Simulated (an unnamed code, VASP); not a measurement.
# InP in two plane-wave programs, part 2 of 2

One calculation is typed for both programs; each brings its own data sets. How far apart do they land? The cell is taken from a series of runs on this material, whose earlier steps may have relaxed, scaled, displaced or heated it; both programs get it as it stands.

VASP 6.6.1 and the unnamed code.

So far: Set-up; VASP: zone-centre phonons, PBE.

In doubt: the program warns that the response may not be converged on this k-mesh, which bears on the force constants and all frequencies.

## 3. The unnamed code: zone-centre phonons, PBE

Level of this step: the unnamed code beside VASP: Kohn-Sham DFT, plane waves, PBE (unnamed code).

The unnamed code runs on its PAW soft_1 files.

The same cell, functional and mesh now go to the unnamed code, which takes its cutoff from its data sets.

Input file input.yaml:

```yaml
crystal:
  lattice:
    - [0.0, 2.9598601808, 2.9598601808]
    - [2.9598601808, 0.0, 2.9598601808]
    - [2.9598601808, 2.9598601808, 0.0]
  atoms:
    - { symbol: P, position: [0.75, 0.75, 0.75] }
    - { symbol: In, position: [0.0, 0.0, 0.0] }
kpoints:
  mp_grid: { grid: [20, 20, 20] }
hamiltonian:
  xc: pbe
  pseudopotentials: { kind: paw, paw: { folder: soft_1 } }
scf:
  occupations: { method: fixed }
output:
  eigenvalues: true
phonons:
  method: dfpt
  dielectric: true
  rigid_motions: translations
```

Command:

```bash
dft run input.yaml --threads 4 --pin off --max-ram 10240MiB --backend cpu --events-out ev --progress --plain --runs-dir out
```

Numbers of over 12 decimals in the logs are rounded to 6 here.

The log of the run:

```text
Engine: dft, aarch64-unknown-linux-gnu
Pseudopotentials: kind: paw
Pseudopotential: P, paw, valence charge 5, recommended cutoff 420 eV (normal), soft_1/P.paw
Pseudopotential: In, paw, valence charge 13, recommended cutoff 420 eV (normal), soft_1/In.paw
Functional definition: PBE
  parameter kappa = 0.804
  parameter beta = 0.066725
  exchange = pbe_x(kappa = kappa, mu = beta*pi^2/3)
  correlation = pbe_c(beta = beta)
Crystal: 2 atoms, lattice volume = 51.861 Å³
Basis set: ecut = 420 eV, 965 PW (Γ), exchange–correlation on 60×60×60 points (8 copies of the dense FFT grid, shifted against one another)
Bands: 13, of which v1, the nominal top of the filled ones, is band 9 counted from 1 (8 counted from 0)
Symmetry: 24 space group operations
k-points: 1166 of 8000 (irreducible under 4 space group operations, time reversal used)
Non-local potential: P, projectors of the file, l = 0: 2, l = 1: 2, l = 2: 1
Non-local potential: In, projectors of the file, l = 0: 2, l = 1: 2, l = 2: 2, l = 3: 1
PAW form: soft (Blöchl's): semilocal exchange-correlation on the pseudo side does not see the compensation charge
PAW one-centre angular grid: P, 110 points (default); XC on 64 Gauss nodes
PAW one-centre angular grid: In, 590 points (default); XC on 64 Gauss nodes
Initial density: superposition of atomic densities (chi_scale 0.1, normalization cell, long waves kept (reshape's long-wave potential 0.00 eV rms))
Initial wavefunctions: pseudopotential atomic-orbital guess
Functional: x = pbe(κ = 0.804, μ = 0.219515), c = pbe(β = 0.066725)
SCF iter   1: F=—  HF=-6354.287331 eV  |F-HF|=—  |Δ(HF+E_count)|=         —  Δρ=3.36e-2  dr2=8.51e-1  ethr=3.10e-3  ⟨swp⟩=5.0  Hψ=81856  notcnv=0  defer=2206
preconditioner: auto → none  [insulator: Δε(μ)=0.833 eV  Ē_g=14.379 eV  n_scr=14 (ndim 8)  ℏωp=21.9 eV  f_vac=0.000  ε∞_Penn≈3.3]
SCF iter   2: F=—  HF=-6354.081969 eV  |F-HF|=—  |Δ(HF+E_count)|=   2.05e-1  Δρ=1.55e-2  dr2=9.14e-2  ethr=3.10e-3  ⟨swp⟩=3.4  Hψ=32948  notcnv=0  defer=2226
SCF iter   3: F=—  HF=-6354.072747 eV  |F-HF|=—  |Δ(HF+E_count)|=   9.22e-3  Δρ=6.22e-3  dr2=1.49e-2  ethr=5.08e-4  ⟨swp⟩=2.5  Hψ=23504  notcnv=0  defer=2290
SCF iter   4: F=—  HF=-6354.072895 eV  |F-HF|=—  |Δ(HF+E_count)|=   1.48e-4  Δρ=9.92e-4  dr2=3.46e-4  ethr=8.25e-5  ⟨swp⟩=3.6  Hψ=28908  notcnv=0  defer=2317
SCF iter   5: F=—  HF=-6354.072821 eV  |F-HF|=—  |Δ(HF+E_count)|=   7.43e-5  Δρ=2.32e-4  dr2=1.30e-5  ethr=1.92e-6  ⟨swp⟩=2.0  Hψ=28000  notcnv=0  defer=2316
SCF iter   6: F=—  HF=-6354.072835 eV  |F-HF|=—  |Δ(HF+E_count)|=   1.40e-5  Δρ=2.74e-5  dr2=2.90e-7  ethr=7.23e-8  ⟨swp⟩=2.9  Hψ=25219  notcnv=0  defer=1802
SCF iter   7: F=—  HF=-6354.072836 eV  |F-HF|=—  |Δ(HF+E_count)|=   7.80e-7  Δρ=3.03e-6  dr2=4.98e-9  ethr=1.61e-9  ⟨swp⟩=2.0  Hψ=25650  notcnv=0  defer=300
SCF iter   8: F=-6354.072836 eV  HF=-6354.072836 eV  |F-HF|=3.00e-11  |Δ(HF+E_count)|=   2.52e-9  Δρ=3.58e-7  dr2=5.39e-11  ethr=1.00e-12  ⟨swp⟩=9.4  Hψ=123062  notcnv=0
SCF 1 converged in 8 iterations: F = -6354.072836 eV  dr2 = 5.39e-11
  greatest PAW one-centre occupation: 0.981 electrons in one spin orbital (limit 2), on the In atom at site 1 (counted from 0), in its partial waves of l = 2
NSCF: frozen V_eff on 1 k-points
DFPT response loops at Γ: preconditioner auto → none (the input reference at scf.mixing.eps_inf says where Resta's filter doesn't serve); β = 0.50; Broyden in place of MSR1
── the response to a field inside a basis, on 22×22×22 k-points: an SCF that follows is theirs, and a resumed run solves both again ──
Bands: 10, of which v1, the nominal top of the filled ones, is band 9 counted from 1 (8 counted from 0)
k-points: 1012
Initial density: handed on by an earlier stage of this run
Initial wavefunctions: pseudopotential atomic-orbital guess (no wavefunctions were taken with the density)
Eigensolver: Dense (1012 Hₖ)
SCF iter   1: F=—  HF=-6354.070539 eV  |F-HF|=—  |Δ(HF+E_count)|=         —  Δρ=1.20e-4  dr2=1.23e-6  ethr=1.00e-1
preconditioner: auto → none  [insulator: Δε(μ)=0.588 eV  Ē_g=12.477 eV  n_scr=14 (ndim 8)  ℏωp=21.9 eV  f_vac=0.018  ε∞_Penn≈4.1]
SCF iter   2: F=—  HF=-6354.070540 eV  |F-HF|=—  |Δ(HF+E_count)|=   1.33e-6  Δρ=5.91e-5  dr2=3.71e-7  ethr=6.84e-9
SCF iter   3: F=-6354.070541 eV  HF=-6354.070541 eV  |F-HF|=2.73e-8  |Δ(HF+E_count)|=   6.75e-7  Δρ=1.20e-5  dr2=4.78e-8  ethr=2.06e-9
SCF 1 converged in 3 iterations: F = -6354.070541 eV  dr2 = 4.78e-8
DFPT response loops at Γ: mixed as the last ones told, above
WARN: field response: ε∞ stands inside a basis, on 22×22×22 points; the force constants stand on the 20×20×20 k-mesh, whose period is 11.19 times the interband length at k = (0.0000, 0.0000, 0.0000), direct gap 0.551 eV, under 14: take them and everything formed from them as unconverged, and compare with a denser kpoints.mp_grid
SCF converged after 8 iterations
Free energy (F): -6354.072836 eV
Harris-Foulkes:  -6354.072836 eV  (|F-HF|=3.00e-11)
Internal energy: -6354.072836 eV  (E = F + TS)
E sigma→0 (E₀):  -6354.072836 eV
Fermi energy:    6.654018 eV
--- Per-component energies (eV) ---
  E_band       = -56.966265
  E_kinetic    = 286.822189
  E_local      = -1349.058621  (includes V_loc(G=0)·N_el)
  E_nonlocal   = 359.580905
  E_hartree    = 540.701721
  E_xc         = -215.110203
  E_vxc        = -149.502342  (∫ρ·V_xc dr)
  E_paw        = -4768.409435  (= ΣΔE_a)
  E_vpaw       = -286.211917  (= ΣTr[D̂ρ^β])
  E_aug_tail   = 0.000141  (compensation charges beyond the density's cutoff)
  E_ewald      = -1208.599533
  E_smearing   = -0.000000  (= −TS)
  E_closure    = 0.000000  (closes the sum)
  Σ components = -6354.072836   (vs F -6354.072836, Δ=0.00e0)
--- Band table (eV; the first three rows and the last of 1166) ---
  k-point 0: bands = [... 5 lower, -4.6618, 6.6540, 6.6540, 6.6540, 7.2052, 10.7438, 10.7438, 10.7438]
  k-point 1: bands = [... 5 lower, -4.6342, 6.1871, 6.6229, 6.6229, 7.5893, 10.7447, 10.7918, 10.7918]
  k-point 2: bands = [... 5 lower, -4.5524, 5.4806, 6.5363, 6.5363, 8.0314, 10.7963, 10.9233, 10.9233]
  k-point 1165: bands = [... 5 lower, -2.3460, 1.1784, 3.8265, 3.8766, 10.9125, 10.9425, 12.1494, 12.8605]
--- Phonons (Γ-DFPT): 2 representative perturbations + reference, on 1166 of 8000 k-points (Σ response iterations 6) ---
  k mesh reduced under 4 symmetry operations, with k and −k counted as one. Each operation leaves every solved perturbation unchanged. A smaller set is not considered because the run solves the response to a homogeneous field
  ASR residual: 5.184e-5 → 0.000e0 eV/Å²; symmetrization residual: 1.678e-6 eV/Å²
  ASR residual per site (eV/Å²): 5.18e-5 1.63e-5
  Γ frequencies (cm⁻¹): 0.00 0.00 0.00 291.81 291.81 291.81
  ε∞ (high-frequency dielectric tensor):
       11.427990     0.000000    -0.000000
        0.000000    11.427990     0.000000
       -0.000000     0.000000    11.427990
  ε⁰ (static dielectric tensor: ions relaxed, cell fixed):
       14.452434     0.000000     0.000000
        0.000000    14.452434     0.000000
        0.000000     0.000000    14.452434
  ε⁰ − ε∞ (ionic part):
        3.024443     0.000000     0.000000
        0.000000     3.024443     0.000000
        0.000000     0.000000     3.024443
  softest optical mode at Γ: 291.81 cm⁻¹; the repairs (sum rule, projections) moved no ω² at Γ by more than (0.74 cm⁻¹)²
  Born effective charges Z* (e; rows j = field, columns β = displacement):
    site 0:
        -2.57320   -0.00000   -0.00000
        -0.00000   -2.57320   -0.00000
        -0.00000   -0.00000   -2.57320
    site 1:
         2.57320    0.00000    0.00000
         0.00000    2.57320    0.00000
         0.00000    0.00000    2.57320
  Z* charge neutrality: 3.011e-4 e pre-enforcement
  solved inside a basis spanned on kpoints, on 22×22×22 k-points transformed towards the longest dipole: ε∞ is read to err by 3.5e-2, Z* by 1.4e-2 e (field_mesh: kpoints solves on kpoints); Z* is corrected for what the basis lacks
  optical modes at Γ without the LO–TO term, one row a degenerate level:
      ω (cm⁻¹)  modes    IR ((D/Å)²/amu)
        291.81      3            18.7870
  optical modes at Γ + LO–TO along q̂ = [1.0000, 0.0000, 0.0000]:
      ω (cm⁻¹)  modes    IR ((D/Å)²/amu)
        291.81      2            12.5247
        328.16      1             6.2623
  optical modes at Γ + LO–TO along q̂ = [0.0000, 1.0000, 0.0000]:
      ω (cm⁻¹)  modes    IR ((D/Å)²/amu)
        291.81      2            12.5247
        328.16      1             6.2623
  optical modes at Γ + LO–TO along q̂ = [0.0000, 0.0000, 1.0000]:
      ω (cm⁻¹)  modes    IR ((D/Å)²/amu)
        291.81      2            12.5247
        328.16      1             6.2623
```

Elapsed: 2.6 min, on 4 threads of Arm Neoverse V1, shared host; peak memory 3.2 GiB.

## 4. Comparison

Known differences besides the potentials themselves: fixed occupations in the unnamed code, narrow Gaussian smearing in VASP; VASP's response is taken on the typed mesh, the unnamed code refines its own for the field response alone; the cutoff is 420 eV in the unnamed code and 500 eV in VASP. Total energies have different zeros and are not compared.

The two programs side by side:

```csv
quantity,unnamed code,VASP,difference
ε∞ xx,11.43,11.65,-1.94 %
ε∞ yy,11.43,11.65,-1.94 %
ε∞ zz,11.43,11.65,-1.94 %
Born charge of P1 (mean of the diagonal) (e),-2.57,-2.59,+0.02
Born charge of In2 (mean of the diagonal) (e),2.57,2.59,-0.02
optical mode 1 to 3 (cm⁻¹),291.8,290.7,+0.39 %
```

Modes are paired by rising frequency, not by their patterns, so a pair may set unlike modes beside each other; they are those without the splitting of longitudinal modes.

## 5. Outcome

```json
{
 "r.m.s. difference of the optical zone-centre modes, each program's sorted by frequency (zone-centre phonons, PBE)": "1.1 cm⁻¹",
 "difference in ε∞ xx (zone-centre phonons, PBE)": "-1.9 %"
}
```

**Reading.** The r.m.s. difference of the optical zone-centre modes, each program's sorted by frequency is 1.1 cm⁻¹ (zone-centre phonons, PBE). Among the rows given in per cent, the largest difference of the zone-centre phonons, PBE pair is in ε∞ xx, -1.9 %. Such differences can come from data sets, numerical settings and the points named under the comparisons, not from the functional's error against experiment.

[Lines on the potential files, build, host, timing and source positions are cut from VASP's logs without a mark.]

[Logs are printed without paths, hosts, clocks, repeated set-up lines and the standing remarks that a program may print on its own settings, such as how far it seeks lower states.]

[Hosts, paths, dates, database ids (printed as entryN), source tags and the programs' standing remarks are cut or masked in the printed files.]

[VASP runs that did not converge can be left out without a line of their own.]
